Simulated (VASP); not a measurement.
# Cr2B3 (Pmmn) in VASP: a series of runs

Cr2B3 is run at these levels: PBEsol; tasks: single point.

Program: VASP 6.6.1. These are calculated values, not measurements. Logs are shortened: lines on timing, memory, paths and dates and some standing lists are left out, and cuts for length are marked.

## 1. The cell of the first run

The structure is orthorhombic, space group Pmmn (No. 59). Conventional cell: a = 2.894 Å, b = 2.929 Å, c = 18.543 Å, α = 90.00°, β = 90.00°, γ = 90.00°. Within 3.1 Å of Cr (site symmetry mm2) lie 7 B at 2.10 to 2.74 Å and 10 Cr at 2.78 to 3.01 Å. Cr (site symmetry mm2) has 7 B at 2.10 to 2.24 Å and 10 Cr at 2.67 to 2.93 Å within 3.0 Å. Within 3.0 Å of Cr (site symmetry mm2) lie 12 B at 2.23 to 2.33 Å and 8 Cr at 2.78 to 2.98 Å. Cr (site symmetry mm2) has 12 B at 2.23 to 2.33 Å and 8 Cr at 2.78 to 2.98 Å within 3.0 Å. Within 2.3 Å of B (site symmetry mm2) lie 3 B at 1.70 to 1.72 Å and 6 Cr at 2.23 to 2.25 Å. B (site symmetry mm2) has 3 B at 1.70 to 1.72 Å and 6 Cr at 2.23 to 2.25 Å within 2.3 Å. Within 2.4 Å of B (site symmetry mm2) lie 2 B at 1.76 Å and 6 Cr at 2.13 to 2.33 Å. B (site symmetry mm2) has 2 B at 1.76 Å and 7 Cr at 2.13 to 2.33 Å within 2.4 Å.

## 2. Single point, PBEsol (the distance across one plane changed)

Input file INCAR:

```
SYSTEM = Cr2B3
PREC = Accurate
ENCUT = 520
EDIFF = 1E-6
ISMEAR = 0
SIGMA = 0.15
LREAL = Auto
LASPH = .TRUE.
NELM = 60
ALGO = Normal
ISIF = 2
LWAVE = .FALSE.
LCHARG = .FALSE.
GGA = PS
NBANDS = 82
```

Input file KPOINTS:

```
regular mesh
0
G
  13 13 3
  0 0 0
```

Input file POSCAR:

```
Cr2B3
1.0
   -2.8939120947      0.0000000000      0.0000000000
    0.0000000000      0.0000000000     -2.9288448590
    0.0000000000    -18.5425395013      0.0000000000
Cr B
8 12
Direct
    0.0000000000      0.2500000000      0.0457278232
    0.5000000000      0.2500000000      0.5322453118
    0.0000000000      0.7500000000      0.4407896654
    0.5000000000      0.7500000000      0.9273071540
    0.0000000000      0.2500000000      0.3131968648
    0.5000000000      0.2500000000      0.7997143534
    0.0000000000      0.7500000000      0.1733206238
    0.5000000000      0.7500000000      0.6598381125
    0.0000000000      0.2500000000      0.7067313172
    0.5000000000      0.2500000000      0.2202138286
    0.0000000000      0.7500000000      0.7528211486
    0.5000000000      0.7500000000      0.2663036600
    0.0000000000      0.2500000000      0.8980754473
    0.5000000000      0.2500000000      0.4115579587
    0.0000000000      0.7500000000      0.5614770185
    0.5000000000      0.7500000000      0.0749595299
    0.0000000000      0.2500000000      0.6139603097
    0.5000000000      0.2500000000      0.1274428211
    0.0000000000      0.7500000000      0.8455921561
    0.5000000000      0.7500000000      0.3590746675
```

Potentials or basis: VASP PAW PBE potentials, release 64 (Cr_pv, B).

The run is started by

```bash
$ cat potpaw_PBE.64/Cr_pv/POTCAR potpaw_PBE.64/B/POTCAR > POTCAR
$ mpirun -np 1 vasp_std > vasp.out
```

OUTCAR:

```text
SYSTEM = Cr2B3
   PREC = Accurate
   ENCUT = 520
   EDIFF = 1E-6
   ISMEAR = 0
   LREAL = Auto
   LASPH = .TRUE.
   NELM = 60
   ISIF = 2
   GGA = PS

 ion  position               nearest neighbor table
   1  0.000  0.250  0.046-  18 2.10  18 2.10  16 2.13  16 2.13  16 2.13  16 2.13   7 2.78   7 2.78
                             4 3.01   4 3.01   4 3.01   4 3.01
   2  0.500  0.250  0.532-  17 2.10  17 2.10  15 2.13  15 2.13  15 2.13  15 2.13  14 2.24   3 2.67
                             3 2.67   3 2.67   3 2.67   8 2.78   8 2.78
   3  0.000  0.750  0.441-  20 2.10  20 2.10  14 2.13  14 2.13  14 2.13  14 2.13  15 2.24   2 2.67
                             2 2.67   2 2.67   2 2.67   5 2.78   5 2.78
   4  0.500  0.750  0.927-  19 2.10  19 2.10  13 2.13  13 2.13  13 2.13  13 2.13   6 2.78   6 2.78
                             1 3.01   1 3.01   1 3.01   1 3.01
   5  0.000  0.250  0.313-  20 2.23  20 2.23  20 2.23  20 2.23  12 2.23  12 2.23  12 2.23  12 2.23
                            10 2.25  10 2.25  14 2.33  14 2.33   3 2.78   3 2.78   7 2.98   7 2.98
   6  0.500  0.250  0.800-  19 2.23  19 2.23  19 2.23  19 2.23  11 2.23  11 2.23  11 2.23  11 2.23
                             9 2.25   9 2.25  13 2.33  13 2.33   4 2.78   4 2.78   8 2.98   8 2.98
   7  0.000  0.750  0.173-  18 2.23  18 2.23  18 2.23  18 2.23  10 2.23  10 2.23  10 2.23  10 2.23
                            12 2.25  12 2.25  16 2.33  16 2.33   1 2.78   1 2.78   5 2.98   5 2.98
   8  0.500  0.750  0.660-  17 2.23  17 2.23  17 2.23  17 2.23   9 2.23   9 2.23   9 2.23   9 2.23
                            11 2.25  11 2.25  15 2.33  15 2.33   2 2.78   2 2.78   6 2.98   6 2.98
   9  0.000  0.250  0.707-  11 1.70  11 1.70  17 1.72   8 2.23   8 2.23   8 2.23   8 2.23   6 2.25
                             6 2.25
  10  0.500  0.250  0.220-  12 1.70  12 1.70  18 1.72   7 2.23   7 2.23   7 2.23   7 2.23   5 2.25
                             5 2.25
  11  0.000  0.750  0.753-   9 1.70   9 1.70  19 1.72   6 2.23   6 2.23   6 2.23   6 2.23   8 2.25
                             8 2.25
  12  0.500  0.750  0.266-  10 1.70  10 1.70  20 1.72   5 2.23   5 2.23   5 2.23   5 2.23   7 2.25
                             7 2.25
  13  0.000  0.250  0.898-  19 1.76  19 1.76   4 2.13   4 2.13   4 2.13   4 2.13   6 2.33   6 2.33
[... 7 lines left out ...]
  17  0.000  0.250  0.614-   9 1.72  15 1.76  15 1.76   2 2.10   2 2.10   8 2.23   8 2.23   8 2.23
                             8 2.23
  18  0.500  0.250  0.127-  10 1.72  16 1.76  16 1.76   1 2.10   1 2.10   7 2.23   7 2.23   7 2.23
                             7 2.23
  19  0.000  0.750  0.846-  11 1.72  13 1.76  13 1.76   4 2.10   4 2.10   6 2.23   6 2.23   6 2.23
                             6 2.23
  20  0.500  0.750  0.359-  12 1.72  14 1.76  14 1.76   3 2.10   3 2.10   5 2.23   5 2.23   5 2.23
                             5 2.23

  LATTYP: Found a simple orthorhombic cell.
 ALAT       =     2.8939120947
 B/A-ratio  =     1.0120711214
 C/A-ratio  =     6.4074301135

  Lattice vectors:

 A1 = (  -2.8939120947,   0.0000000000,   0.0000000000)
 A2 = (   0.0000000000,   0.0000000000,  -2.9288448590)
 A3 = (   0.0000000000, -18.5425395013,   0.0000000000)

Analysis of symmetry for initial positions (statically):
[... 180 lines left out ...]
   IALGO  =     38    algorithm
   IMIX   =      4    mixing-type and parameters
     AMIX     =   0.40;   BMIX     =  1.00
     AMIX_MAG =   1.60;   BMIX_MAG =  1.00
  volume/ion in A,a.u.               =       7.86        53.03
  Fermi-wavevector in a.u.,A,eV,Ry     =   1.544599  2.918869 32.460603  2.385787
  Thomas-Fermi vector in A             =   2.650097
   LORBIT       =      0    0 simple, 1 ext, 2 COOP (PROOUT), +10 PAW based schemes
   GGA     = PS    functional components
   LHFCALC =     F    Hartree Fock is set to
   AEXX    =    0.0000 exact exchange contribution
   IVDW    =     0    specifies the selected vdW correction
   LEPSILON=     F    determine dielectric tensor
   LRPA    =     F    only Hartree local field effects (RPA)
 non-spin polarized calculation
 Gauss-broadening in eV      SIGMA  =   0.15
  energy-cutoff  :      520.00
  volume of cell :      157.16
 maximum number of plane-waves:      4281
 NGX is ok and might be reduce to    24
   NGX = 11   NGY = 11   NGZ = 69

 number of electron     132.0000003 magnetization

 Free energy of the ion-electron system (eV)
  ---------------------------------------------------
  ext. energy  EPLUGINS =         0.00000000
  ---------------------------------------------------
  free energy    TOTEN  =      -175.34439334 eV

  energy without entropy =     -175.19909851  energy(sigma->0) =     -175.27174592

 E-fermi :  10.8410     XC(G=0): -13.5896

 val. band max:       10.8399498581   @ k =   0.0000   0.3846   0.3333
 cond. band min:      10.8414022611   @ k =   0.0000   0.0000   0.3333
 fundamental gap:      0.0014524030
 Fermi energy:        10.8410391375

 k-point     1 :       0.0000    0.0000    0.0000
  band No.  band energies     occupation
      1     -32.7851      2.00000
      2     -32.7851      2.00000
      3     -32.7645      2.00000
      4     -32.7605      2.00000
      5     -32.7545      2.00000
      6     -32.7543      2.00000
[... 1933 lines left out ...]
     77      11.9092      0.00000
     78      12.1081      0.00000

 [... further k-points ...]

 [bands above 78 left out]

------------------------ aborting loop because EDIFF is reached ----------------------------------------

  FORCE on cell =-STRESS in cart. coord.  units (eV):
  Direction    XX          YY          ZZ          XY          YZ          ZX
  --------------------------------------------------------------------------------------
  -------------------------------------------------------------------------------------
  Total       -1.6541456     -6.8248781     -2.4476144      0.0000000     -0.0000000      0.0000000
  in kB      -16.8629440    -69.5752165    -24.9518452      0.0000000     -0.0000000      0.0000000
  external PRESSURE =     -37.1300019 kB  Pullay stress =       0.0000000 kB

 VOLUME and BASIS-vectors are now :
 -----------------------------------------------------------------------------
  energy-cutoff  :      520.00
  volume of cell :      157.16
      direct lattice vectors                 reciprocal lattice vectors
    -2.893912095  0.000000000  0.000000000    -0.345552998  0.000000000  0.000000000
     0.000000000  0.000000000 -2.928844859     0.000000000  0.000000000 -0.341431536
     0.000000000-18.542539501  0.000000000     0.000000000 -0.053930046  0.000000000

 POSITION                                       TOTAL-FORCE (eV/Angst)
 -----------------------------------------------------------------------------------
      0.00000     -0.84791     -0.73221         0.000000      1.127349     -0.000000
     -1.44696     -9.86918     -0.73221         0.000000      0.062702     -0.000000
      0.00000     -8.17336     -2.19663         0.000000     -0.062702      0.000000
     -1.44696    -17.19463     -2.19663         0.000000     -1.127349      0.000000
      0.00000     -5.80747     -0.73221         0.000000     -0.029427     -0.000000
     -1.44696    -14.82873     -0.73221        -0.000000      0.031976      0.000000
[... 12 lines left out ...]
      0.00000    -15.67943     -2.19663         0.000000     -0.540470     -0.000000
     -1.44696     -6.65816     -2.19663        -0.000000      0.011065     -0.000000
 -----------------------------------------------------------------------------------
    total drift:                               -0.000000      0.000261     -0.000000

  FREE ENERGIE OF THE ION-ELECTRON SYSTEM (eV)
  ---------------------------------------------------
  free  energy   TOTEN  =      -175.3443933353 eV

  energy  without entropy=     -175.1990985099  energy(sigma->0) =     -175.27174592
```

OSZICAR:

```text
N       E                     dE             d eps       ncg     rms          rms(c)
DAV:   1     0.175291776896E+04    0.17529E+04   -0.68266E+04 16240   0.186E+03
DAV:   2    -0.182626169563E+02   -0.17712E+04   -0.17098E+04 16088   0.576E+02
DAV:   3    -0.210943614341E+03   -0.19268E+03   -0.18625E+03 19884   0.186E+02
[... 38 lines left out ...]
DAV:  42    -0.175344424551E+03    0.85591E-04   -0.13743E-04 21472   0.510E-02    0.526E-01
DAV:  43    -0.175344400143E+03    0.24408E-04   -0.49642E-05 21586   0.297E-02    0.201E-01
DAV:  44    -0.175344394835E+03    0.53075E-05   -0.10324E-05 18716   0.143E-02    0.592E-02
DAV:  45    -0.175344393612E+03    0.12231E-05   -0.24778E-06 11502   0.761E-03    0.128E-02
DAV:  46    -0.175344393335E+03    0.27699E-06   -0.77244E-07  9436   0.398E-03
   1 F= -.17534439E+03 E0= -.17527175E+03  d E =-.145295E+00
```

Run time: 46 min. Hardware: 1 thread of Intel Xeon 6975P-C (Granite Rapids), shared host; peak memory 0.79 GiB.

What came out:

```yaml
Free_energy: -175.3444 eV
Pressure: -3.7 GPa
Largest_force: 1.127 eV/Å
Band_gap_on_the_k_mesh: zero (bands 66 and 67 overlap by 1.11 eV)
```

Forces in eV/Å, atoms in the order of the input:
```
Cr   0.000  1.127  0.000
Cr   0.000  0.063  0.000
Cr   0.000 -0.063  0.000
Cr   0.000 -1.127  0.000
Cr   0.000 -0.029  0.000
Cr   0.000  0.032  0.000
Cr   0.000 -0.032  0.000
Cr   0.000  0.029  0.000
B    0.000 -0.016  0.000
B    0.000 -0.002  0.000
B    0.000  0.002  0.000
B    0.000  0.016  0.000
B    0.000 -0.677  0.000
B    0.000 -0.007  0.000
B    0.000  0.007  0.000
B    0.000  0.677  0.000
B    0.000 -0.011  0.000
B    0.000  0.540  0.000
B    0.000 -0.540  0.000
B    0.000  0.011  0.000
```

Stress tensor (GPa, compression positive):
```
-1.69  0.00  0.00
 0.00 -6.96  0.00
 0.00  0.00 -2.50
```

Levels at points of the mesh, in eV from the Fermi level:
| k point | band 65 | band 66 | band 67 | band 68 | band 69 | band 70 |
| --- | --- | --- | --- | --- | --- | --- |
| (0.00, 0.00, 0.00) | -0.38 | -0.31 | 0.00 | 0.12 | 0.18 | 0.33 |

Caveat: the cell differs from its parent crystal (the distance across one plane changed); the stress differs along the axes, from -7 to -2 GPa; the PAW data sets were made with another functional, which shifts forces and pressure a little; the run has no spin polarisation.

## 3. Single point, PBEsol (the distance across one plane changed)

Input file INCAR:

```
PREC = Accurate
ENCUT = 520
EDIFF = 1E-7
ISMEAR = 0
SIGMA = 0.15
LREAL = Auto
LASPH = T
NELM = 60
ALGO = Fast
ISIF = 2
LWAVE = F
LCHARG = F
GGA = PS
NBANDS = 82
```

Input file KPOINTS:

```
regular mesh
0
Gamma
  13 13 3
```

Input file POSCAR:

```
Cr2B3
1.0
   -2.8939120947      0.0000000000      0.0000000000
    0.0000000000      0.0000000000     -2.9288448590
    0.0000000000    -24.0425395013      0.0000000000
Cr B
8 12
Direct
    0.0000000000      0.2500000000      0.0352670719
    0.5000000000      0.2500000000      0.4104882398
    0.0000000000      0.7500000000      0.3399540960
    0.5000000000      0.7500000000      0.7151752639
    0.0000000000      0.2500000000      0.2415495766
    0.5000000000      0.2500000000      0.6167707445
    0.0000000000      0.7500000000      0.1336715913
    0.5000000000      0.7500000000      0.5088927592
    0.0000000000      0.2500000000      0.5450586185
    0.5000000000      0.2500000000      0.1698374506
    0.0000000000      0.7500000000      0.5806048852
    0.5000000000      0.7500000000      0.2053837173
    0.0000000000      0.2500000000      0.6926306373
    0.5000000000      0.2500000000      0.3174094694
    0.0000000000      0.7500000000      0.4330328664
    0.5000000000      0.7500000000      0.0578116985
    0.0000000000      0.2500000000      0.4735100173
    0.5000000000      0.2500000000      0.0982888494
    0.0000000000      0.7500000000      0.6521534864
    0.5000000000      0.7500000000      0.2769323185
```

Potentials or basis: VASP PAW PBE potentials, release 64 (Cr_pv, B).

The run is started by

```bash
$ cat potpaw_PBE.64/Cr_pv/POTCAR potpaw_PBE.64/B/POTCAR > POTCAR
$ mpirun -np 1 vasp_std > vasp.out
```

OUTCAR:

```text
PREC = Accurate
   ENCUT = 520
   EDIFF = 1E-7
   ISMEAR = 0
   LREAL = Auto
   LASPH = T
   NELM = 60
   ISIF = 2
   GGA = PS

 ion  position               nearest neighbor table
   1  0.000  0.250  0.035-  18 2.10  18 2.10  16 2.13  16 2.13  16 2.13  16 2.13   7 2.78   7 2.78

   2  0.500  0.250  0.410-  17 2.10  17 2.10  15 2.13  15 2.13  15 2.13  15 2.13  14 2.24   3 2.67
                             3 2.67   3 2.67   3 2.67   8 2.78   8 2.78
[... 2223 lines left out ...]
  Total       -3.1531841     -3.2052628     -2.9222180      0.0000000      0.0000000      0.0000000
  in kB      -24.7912182    -25.2006756    -22.9752982      0.0000000      0.0000000      0.0000000
  external PRESSURE =     -24.3223973 kB  Pullay stress =       0.0000000 kB

 VOLUME and BASIS-vectors are now :
 -----------------------------------------------------------------------------
  energy-cutoff  :      520.00
  volume of cell :      203.78
      direct lattice vectors                 reciprocal lattice vectors
    -2.893912095  0.000000000  0.000000000    -0.345552998  0.000000000  0.000000000
     0.000000000  0.000000000 -2.928844859     0.000000000  0.000000000 -0.341431536
     0.000000000-24.042539501  0.000000000     0.000000000 -0.041592944  0.000000000

 POSITION                                       TOTAL-FORCE (eV/Angst)
 -----------------------------------------------------------------------------------
      0.00000     -0.84791     -0.73221         0.000000     -1.672107      0.000000
     -1.44696     -9.86918     -0.73221         0.000000      0.098837     -0.000000
      0.00000     -8.17336     -2.19663        -0.000000     -0.098837      0.000000
     -1.44696    -17.19463     -2.19663         0.000000      1.672107     -0.000000
      0.00000     -5.80747     -0.73221        -0.000000     -0.068254      0.000000
     -1.44696    -14.82873     -0.73221         0.000000      0.077622      0.000000
[... 12 lines left out ...]
      0.00000    -15.67943     -2.19663         0.000000     -0.983914      0.000000
     -1.44696     -6.65816     -2.19663         0.000000      0.019295     -0.000000
 -----------------------------------------------------------------------------------
    total drift:                               -0.000000     -0.000068     -0.000000

  FREE ENERGIE OF THE ION-ELECTRON SYSTEM (eV)
  ---------------------------------------------------
  free  energy   TOTEN  =      -172.4526053093 eV

  energy  without entropy=     -172.2999596244  energy(sigma->0) =     -172.37628247
```

stdout:

```text
POSCAR found type information on POSCAR CrB
 POSCAR found :  2 types and      20 ions
 scaLAPACK will be used
 -----------------------------------------------------------------------------
|                                                                             |
|                                                                             |
|     You enforced a specific xc type in the INCAR file but a different       |
|     I HOPE YOU KNOW WHAT YOU ARE DOING!                                     |
|                                                                             |
 -----------------------------------------------------------------------------

 LDA part: xc-table for (Slater+PW92), standard interpolation
 POSCAR, INCAR and KPOINTS ok, starting setup
 FFT: planning ... GRIDC
 FFT: planning ... GRID_SOFT
 FFT: planning ... GRID
 WAVECAR not read
 entering main loop
```

It took 2.2 h on 1 thread of Oxide Virtual Turin-like, shared host; peak memory 0.96 GiB.

Results:

```yaml
Free_energy: -172.4526 eV
Pressure: -2.4 GPa
Largest_force: 1.672 eV/Å
Band_gap_on_the_k_mesh: zero (bands 66 and 67 overlap by 0.99 eV)
```

Forces in eV/Å, atoms in the order of the input:
```
Cr   0.000 -1.672  0.000
Cr   0.000  0.099  0.000
Cr   0.000 -0.099  0.000
Cr   0.000  1.672  0.000
Cr   0.000 -0.068  0.000
Cr   0.000  0.078  0.000
Cr   0.000 -0.078  0.000
Cr   0.000  0.068  0.000
B    0.000 -0.037  0.000
B    0.000  0.028  0.000
B    0.000 -0.028  0.000
B    0.000  0.037  0.000
B    0.000 -0.780  0.000
B    0.000  0.005  0.000
B    0.000 -0.005  0.000
B    0.000  0.780  0.000
B    0.000 -0.019  0.000
B    0.000  0.984  0.000
B    0.000 -0.984  0.000
B    0.000  0.019  0.000
```

Levels at points of the mesh, in eV from the Fermi level:
```
           k point  band 64  band 65  band 66  band 67  band 68  band 69  band 70  band 71
(0.00, 0.00, 0.00)    -0.38    -0.37    -0.32    -0.30     0.00     0.12     0.43     0.43
```

Caveat: the cell differs from its parent crystal (the distance across one plane changed); the PAW data sets were made with another functional, which shifts forces and pressure a little; the run has no spin polarisation. Spin polarisation is off, so any magnetic state and its effect on volume and gap are missing.
